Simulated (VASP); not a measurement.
# TlIn (R-3m) in VASP: further runs

The runs below take TlIn through single point, with PBEsol.

Program: VASP 6.6.1. These are calculated values, not measurements. Logs are shortened: lines on timing, memory, paths and dates and some standing lists are left out, and cuts for length are marked.

## 1. The cell of the first run

Symmetry: R-3m, No. 166, trigonal system. Conventional cell: a = 3.379 Å, b = 3.379 Å, c = 17.066 Å, α = 90.00°, β = 90.00°, γ = 120.00°. Tl (site symmetry -3m) has 6 Tl at 3.38 Å and 6 In at 3.45 Å within 4.4 Å. Within 4.4 Å of In (site symmetry -3m) lie 6 In at 3.38 Å and 6 Tl at 3.45 Å.

## 2. Single point, PBEsol

File INCAR:

```
ALGO = Normal
EDIFF = 1E-7
ENCUT = 520
GGA = PS
ISIF = 2
ISMEAR = -1
LASPH = T
LCHARG = F
LREAL = F
LWAVE = F
NBANDS = 20
NELM = 60
PREC = Accurate
SIGMA = 0.1
```

File KPOINTS:

```
k-points
0
Gamma
  12 12 12
```

File POSCAR:

```
TlIn
1.0
    1.6893310500      0.9753361200      5.6886297317
   -1.6893310500      0.9753361200      5.6886297317
    0.0000000000     -1.9506722400      5.6886297317
Tl In
1 1
Direct
    0.5000000000      0.5000000000      0.5000000000
    0.0000000000      0.0000000000      0.0000000000
```

Potentials or basis: VASP PAW PBE potentials, release 64 (Tl_d, In_d).

Launch:

```bash
cat potpaw_PBE.64/Tl_d/POTCAR potpaw_PBE.64/In_d/POTCAR > POTCAR
mpirun -np 1 vasp_std > vasp.out
```

OUTCAR:

```text
EDIFF = 1E-7
   ENCUT = 520
   GGA = PS
   ISIF = 2
   ISMEAR = -1
   LASPH = T
   LREAL = F
   NELM = 60
   PREC = Accurate

 ion  position               nearest neighbor table
   1  0.500  0.500  0.500-   2 3.45   2 3.45   2 3.45   2 3.45   2 3.45   2 3.45
   2  0.000  0.000  0.000-   1 3.45   1 3.45   1 3.45   1 3.45   1 3.45   1 3.45

  LATTYP: Found a trigonal (rhomboedric) cell.
 ALAT       =     6.0137865083
 COS(alpha) =     0.8421793766

  Lattice vectors:

 A1 = (   1.6893310500,   0.9753361200,   5.6886297317)
 A2 = (  -1.6893310500,   0.9753361200,   5.6886297317)
 A3 = (   0.0000000000,  -1.9506722400,   5.6886297317)

Analysis of symmetry for initial positions (statically):
=====================================================================
 Subroutine PRICEL returns:
 Original cell was already a primitive cell.

 Routine SETGRP: Setting up the symmetry group for a
 trigonal (rhombohedral) supercell.

 Subroutine GETGRP returns: Found 12 space group operations
 (whereof 12 operations were pure point group operations)
 out of a pool of 12 trial point group operations.

The static configuration has the point symmetry D_3d.

Analysis of symmetry for dynamics (positions and initial velocities):
=====================================================================
 Subroutine PRICEL returns:
 Original cell was already a primitive cell.

 Routine SETGRP: Setting up the symmetry group for a
 trigonal (rhombohedral) supercell.

 Subroutine GETGRP returns: Found 12 space group operations
 (whereof 12 operations were pure point group operations)
 out of a pool of 12 trial point group operations.

The dynamic configuration has the point symmetry D_3d.

 Subroutine INISYM returns: Found 12 space group operations
 (whereof 12 operations are pure point group operations),
 and found     1 'primitive' translations

----------------------------------------------------------------------------------------

                                     Primitive cell

  volume of cell :      56.2378

  direct lattice vectors                    reciprocal lattice vectors
     1.689331050  0.975336120  5.688629732     0.295975144  0.170881262  0.058596419
    -1.689331050  0.975336120  5.688629732    -0.295975144  0.170881262  0.058596419
     0.000000000 -1.950672240  5.688629732     0.000000000 -0.341762523  0.058596419

  length of vectors
     6.013786508  6.013786508  6.013786695     0.346749523  0.346749523  0.346749423

  position of ions in fractional coordinates (direct lattice)
     0.500000000  0.500000000  0.500000000
     0.000000000  0.000000000  0.000000000

  ion indices of the primitive-cell ions
   primitive index   ion index
                 1           1
                 2           2

----------------------------------------------------------------------------------------

 KPOINTS: k-points

Automatic generation of k-mesh.
 Grid dimensions read from file:
 generate k-points for:   12   12   12

 Generating k-lattice:

  Cartesian coordinates                     Fractional coordinates (reciprocal lattice)
     0.024664595  0.014240105  0.004883035     0.083333333  0.000000000 -0.000000000
    -0.024664595  0.014240105  0.004883035     0.000000000  0.083333333 -0.000000000
     0.000000000 -0.028480210  0.004883035    -0.000000000 -0.000000000  0.083333333

  Length of vectors
     0.028895794  0.028895794  0.028895785

  Shift w.r.t. Gamma in fractional coordinates (k-lattice)
     0.000000000  0.000000000  0.000000000

 Subroutine IBZKPT returns following result:
 ===========================================

 Found    189 irreducible k-points:

 Following reciprocal coordinates:
            Coordinates               Weight
  0.000000  0.000000  0.000000      1.000000
  0.083333 -0.000000  0.000000      6.000000
  0.166667 -0.000000  0.000000      6.000000
  0.250000 -0.000000 -0.000000      6.000000
  0.333333 -0.000000  0.000000      6.000000
  0.416667 -0.000000  0.000000      6.000000
[... 16 lines left out ...]
  0.500000  0.166667 -0.000000     12.000000
 -0.416667  0.166667  0.000000     12.000000
 [... further k-points ...]
   k-points           NKPTS =    189   k-points in BZ     NKDIM =    189   number of bands    NBANDS=     20
   number of dos      NEDOS =    301   number of ions     NIONS =      2
   total plane-waves  NPLWV = 110592
   dimension x,y,z NGX =    48 NGY =   48 NGZ =   48
   dimension x,y,z NGXF=    96 NGYF=   96 NGZF=   96
   ions per type =               1   1
   NGX,Y,Z   is equivalent  to a cutoff of  13.27, 13.27, 13.27 a.u.
   NGXF,Y,Z  is equivalent  to a cutoff of  26.54, 26.54, 26.54 a.u.
 SYSTEM =  unknown system
   PREC   = accura    normal or accurate (medium, high low for compatibility)
   ISTART =      0    job   : 0-new  1-cont  2-samecut
   ICHARG =      2    charge: 1-file 2-atom 10-const
   ISPIN  =      1    spin polarized calculation?
   LNONCOLLINEAR =      F non collinear calculations
   LSORBIT =      F    spin-orbit coupling
   LASPH  =      T    aspherical Exc in radial PAW
   ENCUT  =  520.0 eV  38.22 Ry    6.18 a.u.  11.18 11.18 11.18*2*pi/ulx,y,z
   NELM   =     60;   NELMIN=  2; NELMDL= -5     # of ELM steps
   EDIFF  = 0.1E-06   stopping-criterion for ELM
   LREAL  =      F    real-space projection
   EDIFFG = 0.1E-05   stopping-criterion for IOM
   NSW    =      0    number of steps for IOM
   IBRION =     -1    ionic relax: 0-MD 1-quasi-New 2-CG
   NFREE  =      0    steps in history (QN), initial steepest desc. (CG)
   ISIF   =      2    stress and relaxation
   ISYM   =      2    0-nonsym 1-usesym 2-fastsym
   POTIM  = 0.5000    time-step for ionic-motion
   TEBEG  =    0.0;   TEEND  =   0.0 temperature during run
   PSTRESS=    0.0 pullay stress
   NELECT =      26.0000    total number of electrons
   NUPDOWN=      -1.0000    fix difference up-down
   EMIN   =  10.00;   EMAX   =-10.00  energy-range for DOS
   EFERMI =   0.00;   METHOD = LEGACY
   ISMEAR =    -1;   SIGMA  =   0.10  broadening in eV -4-tet -1-fermi 0-gaus
   EFERMI_NEDOS =   21; number of points for ismear=-14 and -15
   IALGO  =     38    algorithm
   IMIX   =      4    mixing-type and parameters
     AMIX     =   0.40;   BMIX     =  1.00
     AMIX_MAG =   1.60;   BMIX_MAG =  1.00
  volume/ion in A,a.u.               =      28.12       189.76
  Fermi-wavevector in a.u.,A,eV,Ry     =   1.265872  2.392152 21.802426  1.602433
  Thomas-Fermi vector in A             =   2.399103
   LORBIT       =      0    0 simple, 1 ext, 2 COOP (PROOUT), +10 PAW based schemes
   GGA     = PS    functional components
   LHFCALC =     F    Hartree Fock is set to
   AEXX    =    0.0000 exact exchange contribution
   IVDW    =     0    specifies the selected vdW correction
   LEPSILON=     F    determine dielectric tensor
   LRPA    =     F    only Hartree local field effects (RPA)
 non-spin polarized calculation
  energy-cutoff  :      520.00
  volume of cell :       56.24
 maximum number of plane-waves:      1552
 NGX is ok and might be reduce to    48
   NGX = 23   NGY = 23   NGZ = 23

 number of electron      26.0000004 magnetization

 Free energy of the ion-electron system (eV)
  ---------------------------------------------------
  ext. energy  EPLUGINS =         0.00000000
  ---------------------------------------------------
  free energy    TOTEN  =        -5.58293362 eV

  energy without entropy =       -5.55064410  energy(sigma->0) =       -5.56678886

 E-fermi :   6.5405     XC(G=0): -10.2587

 val. band max:        6.5376918903   @ k =   0.3333   0.3333   0.0000
 cond. band min:       6.5450360149   @ k =  -0.2500  -0.3333   0.0833
 fundamental gap:      0.0073441247
 Fermi energy:         6.5404976779

 k-point     1 :       0.0000    0.0000    0.0000
  band No.  band energies     occupation
      1      -7.9653      2.00000
      2      -7.8874      2.00000
      3      -7.8874      2.00000
      4      -7.7469      2.00000
      5      -7.7469      2.00000
      6      -5.1232      2.00000
[... 12 lines left out ...]
     19      17.2750      0.00000
     20      17.8619      0.00000

 k-point     2 :       0.0833   -0.0000    0.0000
  band No.  band energies     occupation
      1      -7.9541      2.00000
      2      -7.8906      2.00000
      3      -7.8700      2.00000
      4      -7.7580      2.00000
      5      -7.7491      2.00000
      6      -5.0950      2.00000
[... 12 lines left out ...]
     19      16.7604      0.00000
     20      17.4505      0.00000

 k-point     3 :       0.1667   -0.0000    0.0000
  band No.  band energies     occupation
      1      -7.9420      2.00000
      2      -7.8819      2.00000
      3      -7.8224      2.00000
      4      -7.7881      2.00000
      5      -7.7549      2.00000
      6      -5.0622      2.00000
[... 12 lines left out ...]
     19      16.1116      0.00000
     20      17.1802      0.00000

 k-point     4 :       0.2500   -0.0000   -0.0000
  band No.  band energies     occupation
      1      -7.9594      2.00000
      2      -7.8380      2.00000
      3      -7.8280      2.00000
      4      -7.7644      2.00000
      5      -7.7548      2.00000
      6      -5.1046      2.00000
[... 12 lines left out ...]
     19      15.5825      0.00000
     20      17.0266      0.00000

 k-point     5 :       0.3333   -0.0000    0.0000
  band No.  band energies     occupation
      1      -7.9850      2.00000
      2      -7.8680      2.00000
      3      -7.7868      2.00000
      4      -7.7712      2.00000
      5      -7.6887      2.00000
      6      -5.1670      2.00000
[... 12 lines left out ...]
     19      15.1613      0.00000
     20      16.2106      0.00000

 k-point     6 :       0.4167   -0.0000    0.0000
  band No.  band energies     occupation
      1      -8.0049      2.00000
      2      -7.8964      2.00000
      3      -7.7770      2.00000
      4      -7.7495      2.00000
      5      -7.6388      2.00000
      6      -5.2154      2.00000
[... 12 lines left out ...]
     19      14.8872      0.00000
     20      15.8035      0.00000

 k-point     7 :       0.5000   -0.0000   -0.0000
  band No.  band energies     occupation
      1      -8.0123      2.00000
      2      -7.9067      2.00000
      3      -7.7792      2.00000
      4      -7.7360      2.00000
      5      -7.6203      2.00000
      6      -5.2333      2.00000
[... 12 lines left out ...]
     19      14.7927      0.00000
     20      15.6887      0.00000
[... 277 lines left out ...]
 k-point    20 :       0.2500    0.1667   -0.0000
  band No.  band energies     occupation
      1      -7.9306      2.00000
      2      -7.8819      2.00000
      3      -7.8126      2.00000
      4      -7.7771      2.00000
      5      -7.7626      2.00000
      6      -5.0389      2.00000
[... 12 lines left out ...]
     19      16.6970      0.00000
     20      17.9389      0.00000

 k-point    21 :       0.3333    0.1667    0.0000
  band No.  band energies     occupation
      1      -7.9082      2.00000
      2      -7.8804      2.00000
      3      -7.8424      2.00000
      4      -7.7773      2.00000
      5      -7.7213      2.00000
      6      -5.0028      2.00000
[... 12 lines left out ...]
     19      17.0122      0.00000
     20      18.2030      0.00000

 k-point    22 :       0.4167    0.1667    0.0000
  band No.  band energies     occupation
      1      -7.9203      2.00000
      2      -7.8696      2.00000
      3      -7.8298      2.00000
      4      -7.7922      2.00000
      5      -7.6831      2.00000
      6      -5.0324      2.00000
[... 12 lines left out ...]
     19      17.0038      0.00000
     20      18.3019      0.00000

 k-point    23 :       0.5000    0.1667   -0.0000
  band No.  band energies     occupation
      1      -7.9332      2.00000
      2      -7.8879      2.00000
      3      -7.8042      2.00000
      4      -7.7744      2.00000
      5      -7.6697      2.00000
      6      -5.0654      2.00000
[... 12 lines left out ...]
     19      17.5291      0.00000
     20      17.8134      0.00000

 k-point    24 :      -0.4167    0.1667    0.0000
  band No.  band energies     occupation
      1      -7.9380      2.00000
      2      -7.8939      2.00000
      3      -7.8090      2.00000
      4      -7.7472      2.00000
      5      -7.6719      2.00000
      6      -5.0782      2.00000
[... 12 lines left out ...]
     19      17.4343      0.00000
     20      18.0924      0.00000

 [... further k-points ...]

------------------------ aborting loop because EDIFF is reached ----------------------------------------

  FORCE on cell =-STRESS in cart. coord.  units (eV):
  Direction    XX          YY          ZZ          XY          YZ          ZX
  --------------------------------------------------------------------------------------
  -------------------------------------------------------------------------------------
  Total       -0.4303959     -0.4303963     -0.6619641      0.0000000     -0.0000000     -0.0000000
  in kB      -12.2617016    -12.2617112    -18.8589283      0.0000000     -0.0000000     -0.0000000
  external PRESSURE =     -14.4607804 kB  Pullay stress =       0.0000000 kB

 VOLUME and BASIS-vectors are now :
 -----------------------------------------------------------------------------
  energy-cutoff  :      520.00
  volume of cell :       56.24
      direct lattice vectors                 reciprocal lattice vectors
     1.689331050  0.975336120  5.688629732     0.295975144  0.170881262  0.058596419
    -1.689331050  0.975336120  5.688629732    -0.295975144  0.170881262  0.058596419
     0.000000000 -1.950672240  5.688629732     0.000000000 -0.341762523  0.058596419

 POSITION                                       TOTAL-FORCE (eV/Angst)
 -----------------------------------------------------------------------------------
      0.00000      0.00000      8.53294         0.000000      0.000000     -0.000000
      0.00000      0.00000      0.00000        -0.000000     -0.000000      0.000000
 -----------------------------------------------------------------------------------
    total drift:                                0.000000      0.000000     -0.000000

  FREE ENERGIE OF THE ION-ELECTRON SYSTEM (eV)
  ---------------------------------------------------
  free  energy   TOTEN  =        -5.5829336170 eV

  energy  without entropy=       -5.5506440984  energy(sigma->0) =       -5.56678886
```

Wall time 3.7 min (1 thread of Intel Xeon 6975P-C (Granite Rapids), shared host); peak memory 0.45 GiB.

Results:

- Free energy: -5.5829 eV
- Pressure: -1.4 GPa
- Band gap on the k mesh: zero (bands 13 and 14 overlap by 4.70 eV)

Caveat: the PAW data sets were made with another functional, which shifts forces and pressure a little; spin-orbit coupling is left out, which moves the levels of the heavy elements.

(Part 1 of 2 ends here.)
